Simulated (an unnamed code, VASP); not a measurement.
# Cross-check of MoSe2 between VASP and the unnamed code

Aim: how closely do two programs agree when they are given the same cell, functional and k mesh? The cell is taken from a series of runs on this material, whose earlier steps may have relaxed, scaled, displaced or heated it; both programs get it as it stands.

Calculated with the unnamed code; plane waves, with VASP 6.6.1 beside it; PBE with D3(BJ).

## Step 1: The structure

It takes space group P6_3/mmc (No. 194, hexagonal). The conventional cell has a = 3.287 Å, b = 3.287 Å, c = 12.904 Å, α = 90.00°, β = 90.00°, γ = 120.00°. Se has 3 Mo at 2.53 Å nearest. Nearest to Mo lie 6 Se at 2.53 Å. Farther neighbours and most contacts between anions are not listed.

Coordinates:

```xyz
6
Lattice="3.2872 0.0000 0.0000 -1.6436 2.8468 0.0000 0.0000 0.0000 12.9043" Properties=species:S:1:pos:R:3 pbc="T T T"
Se    0.0000    1.8979    8.0053
Se    1.6436    0.9489    1.5532
Se    0.0000    1.8979   11.3511
Se    1.6436    0.9489    4.8989
Mo    0.0000    1.8979    3.2261
Mo    1.6436    0.9489    9.6782
```

## Step 2: VASP: zone-centre phonons, PBE with D3(BJ)

Second derivatives magnify differences that forces hide, and they need a tight electronic threshold.

Lines of VASP's logs that name or quote its potential files are left out.

INCAR

```
SYSTEM = MoSe2
PREC = Accurate
ENCUT = 500
EDIFF = 1E-08
NELM = 120
ISMEAR = 0
SIGMA = 0.01
LREAL = .FALSE.
ALGO = Normal
GGA = PE
IVDW = 12
NBANDS = 32
LASPH = .TRUE.
LORBIT = 11
LWAVE = .FALSE.
LCHARG = .FALSE.
ISIF = 2
IBRION = 6
NFREE = 2
POTIM = 0.015
NSW = 1
GGA_COMPAT = .FALSE.
EFERMI = MIDGAP
KPAR = 2
```

POSCAR

```
MoSe2
1.0
    3.2871908673      0.0000000000      0.0000000000
   -1.6435954336      2.8467907982      0.0000000000
    0.0000000000      0.0000000000     12.9042562227
Se Mo
4 2
Direct
    0.3333333333      0.6666666667      0.6203633910
    0.6666666667      0.3333333333      0.1203633910
    0.3333333333      0.6666666667      0.8796366090
    0.6666666667      0.3333333333      0.3796366090
    0.3333333333      0.6666666667      0.2500000000
    0.6666666667      0.3333333333      0.7500000000
```

KPOINTS

```
Automatic mesh
0
Gamma
12 12 3
0 0 0
```

PAW data sets: Se and Mo_sv (PBE family, release 64).

The run is started by

```console
$ mpirun -np 2 vasp_std
```

Numbers of over 12 decimals in the logs are rounded to 6 here.

The log of the run:

```text
[banner, memory and clock lines left out]
running    2 mpi-ranks, on    1 nodes
 distrk:  each k-point on    1 cores,    2 groups
 distr:  one band on    1 cores,    1 groups

 POSCAR found type information on POSCAR SeMo
 POSCAR found :  2 types and       6 ions
 LDA part: xc-table for (Slater+PW92), standard interpolation
 POSCAR, INCAR and KPOINTS ok, starting setup
 FFT: planning ... GRIDC
 FFT: planning ... GRID_SOFT
 FFT: planning ... GRID
 WAVECAR not read
 entering main loop
       N       E                     dE             d eps       ncg     rms          rms(c)
DAV:   1     0.431603662159E+03    0.43160E+03   -0.28378E+04  2728   0.147E+03
DAV:   2    -0.188903219713E+02   -0.45049E+03   -0.43998E+03  3024   0.371E+02
DAV:   3    -0.413604130953E+02   -0.22470E+02   -0.22197E+02  3088   0.724E+01
DAV:   4    -0.418110792500E+02   -0.45067E+00   -0.44923E+00  2944   0.988E+00
DAV:   5    -0.418226141080E+02   -0.11535E-01   -0.11527E-01  3160   0.131E+00    0.249E+01
DAV:   6    -0.406102057908E+02    0.12124E+01   -0.14250E+01  2632   0.201E+01    0.752E+00
DAV:   7    -0.402308936330E+02    0.37931E+00   -0.92987E+00  2728   0.142E+01    0.664E+00
DAV:   8    -0.398603742738E+02    0.37052E+00   -0.13993E+00  3016   0.624E+00    0.173E+00
DAV:   9    -0.398653683437E+02   -0.49941E-02   -0.13612E-01  3136   0.180E+00    0.996E-01
DAV:  10    -0.398604657727E+02    0.49026E-02   -0.28809E-02  3064   0.994E-01    0.137E-01
DAV:  11    -0.398607181202E+02   -0.25235E-03   -0.10590E-03  2984   0.174E-01    0.577E-02
DAV:  12    -0.398607049722E+02    0.13148E-04   -0.26931E-04  3080   0.936E-02    0.159E-02
DAV:  13    -0.398607214251E+02   -0.16453E-04   -0.43325E-05  2920   0.347E-02    0.148E-02
DAV:  14    -0.398607220174E+02   -0.59228E-06   -0.97473E-06  3168   0.167E-02    0.232E-03
DAV:  15    -0.398607220838E+02   -0.66401E-07   -0.34007E-07  2640   0.274E-03    0.297E-03
DAV:  16    -0.398607220847E+02   -0.95952E-09   -0.14775E-07  3096   0.202E-03    0.338E-04
DAV:  17    -0.398607220835E+02    0.12187E-08   -0.63676E-09  2048   0.378E-04
   1 F= -.42678926E+02 E0= -.42678926E+02  d E =0.000000E+00
[... from here on, the cycles between the ionic steps are left out ...]
   2 F= -.42677987E+02 E0= -.42677987E+02  d E =0.000000E+00
   3 F= -.42677987E+02 E0= -.42677987E+02  d E =0.000000E+00
   4 F= -.42676647E+02 E0= -.42676647E+02  d E =0.000000E+00
   5 F= -.42677800E+02 E0= -.42677800E+02  d E =0.000000E+00
   6 F= -.42676962E+02 E0= -.42676962E+02  d E =0.000000E+00
   7 F= -.42676961E+02 E0= -.42676961E+02  d E =0.000000E+00
   8 F= -.42675939E+02 E0= -.42675939E+02  d E =0.000000E+00
 Finite differences progress:
  Degree of freedom:   4/  4
  Displacement:        1/  2
  Total:               7/  8
 bond charge predicted
       N       E                     dE             d eps       ncg     rms          rms(c)
DAV:   1    -0.398445140077E+02    0.13216E-01   -0.54926E+00  3200   0.156E+01    0.323E-01
DAV:   2    -0.398580185090E+02   -0.13505E-01   -0.14346E-01  3728   0.235E+00    0.129E-01
DAV:   3    -0.398577113268E+02    0.30718E-03   -0.18795E-03  4048   0.271E-01    0.713E-02
DAV:   4    -0.398577241745E+02   -0.12848E-04   -0.72758E-04  3944   0.135E-01    0.371E-02
DAV:   5    -0.398577276563E+02   -0.34818E-05   -0.85422E-05  4072   0.513E-02    0.251E-02
DAV:   6    -0.398577293177E+02   -0.16614E-05   -0.13898E-05  4144   0.227E-02    0.120E-02
DAV:   7    -0.398577297396E+02   -0.42193E-06   -0.36925E-06  4112   0.108E-02    0.343E-03
DAV:   8    -0.398577296844E+02    0.55194E-07   -0.11565E-06  3992   0.619E-03    0.112E-03
DAV:   9    -0.398577296897E+02   -0.52887E-08   -0.93450E-08  3792   0.174E-03
   9 F= -.42675939E+02 E0= -.42675939E+02  d E =0.000000E+00
 Finite differences progress:
  Degree of freedom:   4/  4
  Displacement:        2/  2
  Total:               8/  8
```

Hardware: 2 MPI ranks of Intel Xeon Platinum 8259CL at 2.50GHz (Skylake/Cascade Lake), shared host.

Parts of OUTCAR (step 2):

```text
ion  position               nearest neighbor table
   1  0.333  0.667  0.620-   6 2.53   6 2.53   6 2.53
   2  0.667  0.333  0.120-   5 2.53   5 2.53   5 2.53
   3  0.333  0.667  0.880-   6 2.53   6 2.53   6 2.53
   4  0.667  0.333  0.380-   5 2.53   5 2.53   5 2.53
   5  0.333  0.667  0.250-   2 2.53   4 2.53   2 2.53   4 2.53   2 2.53   4 2.53
   6  0.667  0.333  0.750-   1 2.53   3 2.53   1 2.53   3 2.53   1 2.53   3 2.53

  LATTYP: Found a hexagonal cell.
 ALAT       =     3.2871908673
 C/A-ratio  =     3.9256181778

 Subroutine GETGRP returns: Found 24 space group operations
 (whereof 12 operations were pure point group operations)

The static configuration has the point symmetry D_3d.
 The point group associated with its full space group is D_6h.

 Found     38 irreducible k-points:

   k-points           NKPTS =     38   k-points in BZ     NKDIM =     38   number of bands    NBANDS=     32

   dimension x,y,z NGX =    24 NGY =   24 NGZ =   96
   dimension x,y,z NGXF=    48 NGYF=   48 NGZF=  192

   ENCUT  =  500.0 eV  36.75 Ry    6.06 a.u.   5.99  5.99 23.53*2*pi/ulx,y,z

   NELECT =      52.0000    total number of electrons

 k-points in reciprocal lattice and weights: Automatic mesh
   0.00000000  0.00000000  0.00000000       0.002
   0.08333333 -0.00000000  0.00000000       0.014
   0.16666667  0.00000000  0.00000000       0.014
   0.25000000 -0.00000000  0.00000000       0.014
   0.33333333 -0.00000000  0.00000000       0.014
   0.41666667  0.00000000  0.00000000       0.014
   0.50000000 -0.00000000  0.00000000       0.007
   0.08333333  0.08333333  0.00000000       0.014
   0.16666667  0.08333333  0.00000000       0.028
[...]
0.33333333  0.25000000  0.33333333       0.056
   0.33333333  0.33333333  0.33333333       0.009

 Edisp (eV)   -2.81821

 average (electrostatic) potential at core
       1 -52.0256       2 -52.0240       3 -52.0227       4 -52.0250       5 -75.4624
       6 -75.4624

 E-fermi :   6.8786

 k-point     1 :       0.0000    0.0000    0.0000
  band No.  band energies     occupation
    ...
     22       4.9983      2.00000
     23       4.9983      2.00000
     24       5.3444      2.00000
     25       5.6972      2.00000
     26       6.4615      2.00000
     27       8.9454      0.00000
     28       8.9454      0.00000
     29       9.0176      0.00000
     30       9.0176      0.00000
     31       9.1168      0.00000
    ...

 k-point     2 :       0.0833   -0.0000    0.0000
  band No.  band energies     occupation
    ...
     22       4.8427      2.00000
     23       4.9909      2.00000
     24       5.3702      2.00000
     25       5.8581      2.00000
     26       6.3000      2.00000
     27       8.7254      0.00000
     28       8.7517      0.00000
     29       8.8243      0.00000
     30       8.9226      0.00000
     31       8.9415      0.00000
    ...

 k-point     3 :       0.1667    0.0000    0.0000
  band No.  band energies     occupation
    ...
     22       4.4794      2.00000
     23       4.8200      2.00000
     24       5.3759      2.00000
     25       5.6702      2.00000
     26       5.8280      2.00000
     27       8.0354      0.00000
     28       8.3884      0.00000
     29       8.5840      0.00000
     30       8.5990      0.00000
     31       8.7827      0.00000
    ...

  FREE ENERGIE OF THE ION-ELECTRON SYSTEM (eV)
  ---------------------------------------------------
  free  energy   TOTEN  =       -42.6759390555 eV

  energy  without entropy=      -42.6759390555  energy(sigma->0) =      -42.67593906

 Eigenvectors and eigenvalues of the dynamical matrix
 ----------------------------------------------------

   1 f  =   10.473019 THz    65.803920 2PiTHz  349.342318 cm-1    43.312908 meV
             X         Y         Z           dx          dy          dz
     -0.000000  1.897861  8.005328    -0.000000   -0.000000    0.309543
      1.643595  0.948930  1.553200    -0.000000   -0.000000   -0.309543
     -0.000000  1.897861 11.351056    -0.000000   -0.000000    0.309543
      1.643595  0.948930  4.898928    -0.000000   -0.000000   -0.309543
     -0.000000  1.897861  3.226064     0.000000   -0.000000    0.555307
      1.643595  0.948930  9.678192     0.000000    0.000000   -0.555307

   2 f  =   10.371068 THz    65.163341 2PiTHz  345.941586 cm-1    42.891271 meV
             X         Y         Z           dx          dy          dz
     -0.000000  1.897861  8.005328    -0.000000    0.000000   -0.307331
      1.643595  0.948930  1.553200    -0.000000    0.000000   -0.307331
     -0.000000  1.897861 11.351056    -0.000000    0.000000   -0.307331
      1.643595  0.948930  4.898928    -0.000000    0.000000   -0.307331
     -0.000000  1.897861  3.226064     0.000000   -0.000000    0.557759
      1.643595  0.948930  9.678192     0.000000   -0.000000    0.557759

   3 f  =    8.439651 THz    53.027890 2PiTHz  281.516450 cm-1    34.903576 meV
             X         Y         Z           dx          dy          dz
     -0.000000  1.897861  8.005328    -0.151395   -0.267383   -0.000000
      1.643595  0.948930  1.553200    -0.151395   -0.267383    0.000000
     -0.000000  1.897861 11.351056    -0.151395   -0.267383    0.000000
      1.643595  0.948930  4.898928    -0.151395   -0.267383   -0.000000
     -0.000000  1.897861  3.226064     0.274849    0.485417   -0.000000
      1.643595  0.948930  9.678192     0.274849    0.485417    0.000000

   4 f  =    8.439651 THz    53.027890 2PiTHz  281.516450 cm-1    34.903576 meV
             X         Y         Z           dx          dy          dz
     -0.000000  1.897861  8.005328    -0.267383    0.151395    0.000000
      1.643595  0.948930  1.553200    -0.267383    0.151395    0.000000
     -0.000000  1.897861 11.351056    -0.267383    0.151395   -0.000000
      1.643595  0.948930  4.898928    -0.267383    0.151395    0.000000
     -0.000000  1.897861  3.226064     0.485417   -0.274849   -0.000000
      1.643595  0.948930  9.678192     0.485417   -0.274849    0.000000

   5 f  =    8.434441 THz    52.995155 2PiTHz  281.342665 cm-1    34.882029 meV
             X         Y         Z           dx          dy          dz
     -0.000000  1.897861  8.005328     0.151168    0.266981    0.000000
      1.643595  0.948930  1.553200    -0.151168   -0.266981   -0.000000
     -0.000000  1.897861 11.351056     0.151168    0.266981   -0.000000
      1.643595  0.948930  4.898928    -0.151168   -0.266981    0.000000
     -0.000000  1.897861  3.226064     0.275100    0.485859    0.000000
      1.643595  0.948930  9.678192    -0.275100   -0.485859    0.000000

   6 f  =    8.434441 THz    52.995155 2PiTHz  281.342665 cm-1    34.882029 meV
             X         Y         Z           dx          dy          dz
     -0.000000  1.897861  8.005328    -0.266981    0.151168    0.000000
      1.643595  0.948930  1.553200     0.266981   -0.151168    0.000000
     -0.000000  1.897861 11.351056    -0.266981    0.151168   -0.000000
      1.643595  0.948930  4.898928     0.266981   -0.151168   -0.000000
     -0.000000  1.897861  3.226064    -0.485859    0.275100   -0.000000
      1.643595  0.948930  9.678192     0.485859   -0.275100   -0.000000

   7 f  =    7.271209 THz    45.686351 2PiTHz  242.541409 cm-1    30.071289 meV
             X         Y         Z           dx          dy          dz
     -0.000000  1.897861  8.005328    -0.000000    0.000000   -0.500000
      1.643595  0.948930  1.553200    -0.000000   -0.000000   -0.500000
     -0.000000  1.897861 11.351056    -0.000000    0.000000    0.500000
      1.643595  0.948930  4.898928    -0.000000    0.000000    0.500000
     -0.000000  1.897861  3.226064     0.000000   -0.000000    0.000000
      1.643595  0.948930  9.678192     0.000000   -0.000000   -0.000000

   8 f  =    7.124798 THz    44.766425 2PiTHz  237.657672 cm-1    29.465783 meV
             X         Y         Z           dx          dy          dz
     -0.000000  1.897861  8.005328    -0.000000   -0.000000    0.500000
      1.643595  0.948930  1.553200     0.000000   -0.000000   -0.500000
     -0.000000  1.897861 11.351056     0.000000   -0.000000   -0.500000
      1.643595  0.948930  4.898928     0.000000    0.000000    0.500000
     -0.000000  1.897861  3.226064    -0.000000   -0.000000    0.000000
      1.643595  0.948930  9.678192     0.000000    0.000000    0.000000

   9 f  =    4.990389 THz    31.355541 2PiTHz  166.461468 cm-1    20.638582 meV
             X         Y         Z           dx          dy          dz
     -0.000000  1.897861  8.005328     0.246361    0.435094   -0.000000
      1.643595  0.948930  1.553200     0.246361    0.435094    0.000000
     -0.000000  1.897861 11.351056    -0.246361   -0.435094    0.000000
      1.643595  0.948930  4.898928    -0.246361   -0.435094   -0.000000
     -0.000000  1.897861  3.226064    -0.000000   -0.000000    0.000000
      1.643595  0.948930  9.678192    -0.000000    0.000000   -0.000000

  10 f  =    4.990389 THz    31.355541 2PiTHz  166.461468 cm-1    20.638582 meV
             X         Y         Z           dx          dy          dz
     -0.000000  1.897861  8.005328     0.435094   -0.246361    0.000000
      1.643595  0.948930  1.553200     0.435094   -0.246361   -0.000000
     -0.000000  1.897861 11.351056    -0.435094    0.246361   -0.000000
      1.643595  0.948930  4.898928    -0.435094    0.246361    0.000000
     -0.000000  1.897861  3.226064    -0.000000    0.000000   -0.000000
      1.643595  0.948930  9.678192    -0.000000    0.000000    0.000000

  11 f  =    4.937831 THz    31.025309 2PiTHz  164.708324 cm-1    20.421220 meV
             X         Y         Z           dx          dy          dz
     -0.000000  1.897861  8.005328     0.246364    0.435091    0.000000
      1.643595  0.948930  1.553200    -0.246364   -0.435091    0.000000
     -0.000000  1.897861 11.351056    -0.246364   -0.435091    0.000000
      1.643595  0.948930  4.898928     0.246364    0.435091   -0.000000
     -0.000000  1.897861  3.226064     0.000000   -0.000000    0.000000
      1.643595  0.948930  9.678192     0.000000    0.000000   -0.000000

  12 f  =    4.937831 THz    31.025309 2PiTHz  164.708324 cm-1    20.421220 meV
             X         Y         Z           dx          dy          dz
     -0.000000  1.897861  8.005328     0.435091   -0.246364   -0.000000
      1.643595  0.948930  1.553200    -0.435091    0.246364   -0.000000
     -0.000000  1.897861 11.351056    -0.435091    0.246364    0.000000
      1.643595  0.948930  4.898928     0.435091   -0.246364    0.000000
     -0.000000  1.897861  3.226064    -0.000000   -0.000000   -0.000000
      1.643595  0.948930  9.678192    -0.000000   -0.000000    0.000000

  13 f  =    1.330453 THz     8.359481 2PiTHz   44.379128 cm-1     5.502308 meV
             X         Y         Z           dx          dy          dz
     -0.000000  1.897861  8.005328     0.000000    0.000000    0.392662
      1.643595  0.948930  1.553200    -0.000000   -0.000000   -0.392662
     -0.000000  1.897861 11.351056     0.000000    0.000000    0.392662
      1.643595  0.948930  4.898928    -0.000000   -0.000000   -0.392662
     -0.000000  1.897861  3.226064    -0.000000   -0.000000   -0.437760
      1.643595  0.948930  9.678192     0.000000    0.000000    0.437760
    [... 42 further lines ...]
      1.643595  0.948930  4.898928    -0.393864   -0.021371   -0.000000
     -0.000000  1.897861  3.226064    -0.433905   -0.023544   -0.000000
      1.643595  0.948930  9.678192    -0.433905   -0.023544   -0.000000

 ELASTIC MODULI CONTR FROM IONIC RELAXATION (kBar)
 Direction    XX          YY          ZZ          XY          YZ          ZX
 --------------------------------------------------------------------------------
 XX        -353.9068   -208.0790   -767.2896     -0.0000     -0.0000      0.0000
 YY        -208.0790   -353.9068   -767.2896     -0.0000      0.0000     -0.0000
 ZZ        -767.2896   -767.2896  -2095.1895     -0.0000     -0.0000     -0.0000
 XY          -0.0000     -0.0000     -0.0000    -72.9139      0.0000      0.0000
 YZ           0.0000     -0.0000     -0.0000     -0.0000  -1062.1409     -0.0000
 ZX           0.0000     -0.0000     -0.0000     -0.0000     -0.0000  -1062.1394
 --------------------------------------------------------------------------------

 total charge
# of ion       s       p       d       tot
------------------------------------------
    1        1.480   2.328   0.064   3.873
    2        1.480   2.328   0.064   3.873
    3        1.480   2.328   0.064   3.873
    4        1.480   2.328   0.064   3.873
    5        2.273   6.185   3.949  12.408
    6        2.273   6.185   3.949  12.408
--------------------------------------------------
tot         10.467  21.682   8.157  40.306

[... 1 further part left out ...]
```

CONTCAR:

```
MoSe2
   1.00000000000000
     3.2871908673000001    0.0000000000000000    0.0000000000000000
    -1.6435954336000000    2.8467907981999998    0.0000000000000000
     0.0000000000000000    0.0000000000000000   12.9042562227000008
  Se              Mo
     4     2
Direct
     0.3333333332999970    0.6666666667000030    0.6203633909999979
     0.6666666667000030    0.3333333332999970    0.1203633909999979
     0.3333333332999970    0.6666666667000030    0.8796366090000021
     0.6666666667000030    0.3333333332999970    0.3796366090000021
     0.3333333332999970    0.6666666667000031    0.2488375928266510
     0.6666666667000030    0.3333333332999970    0.7500000000000000
```

Levels, forces or a CONTCAR printed for this step are those of its last displaced cell, not of the structure at rest.

(Part 1 of 2 ends here.)

[Lines on the potential files, build, host, timing and source positions are cut from VASP's logs without a mark.]

[Logs are printed without paths, hosts, clocks, repeated set-up lines and the standing remarks that a program may print on its own settings, such as how far it seeks lower states.]

[Hosts, paths, dates, database ids (printed as entryN), source tags and the programs' standing remarks are cut or masked in the printed files.]

[VASP runs that did not converge can be left out without a line of their own.]
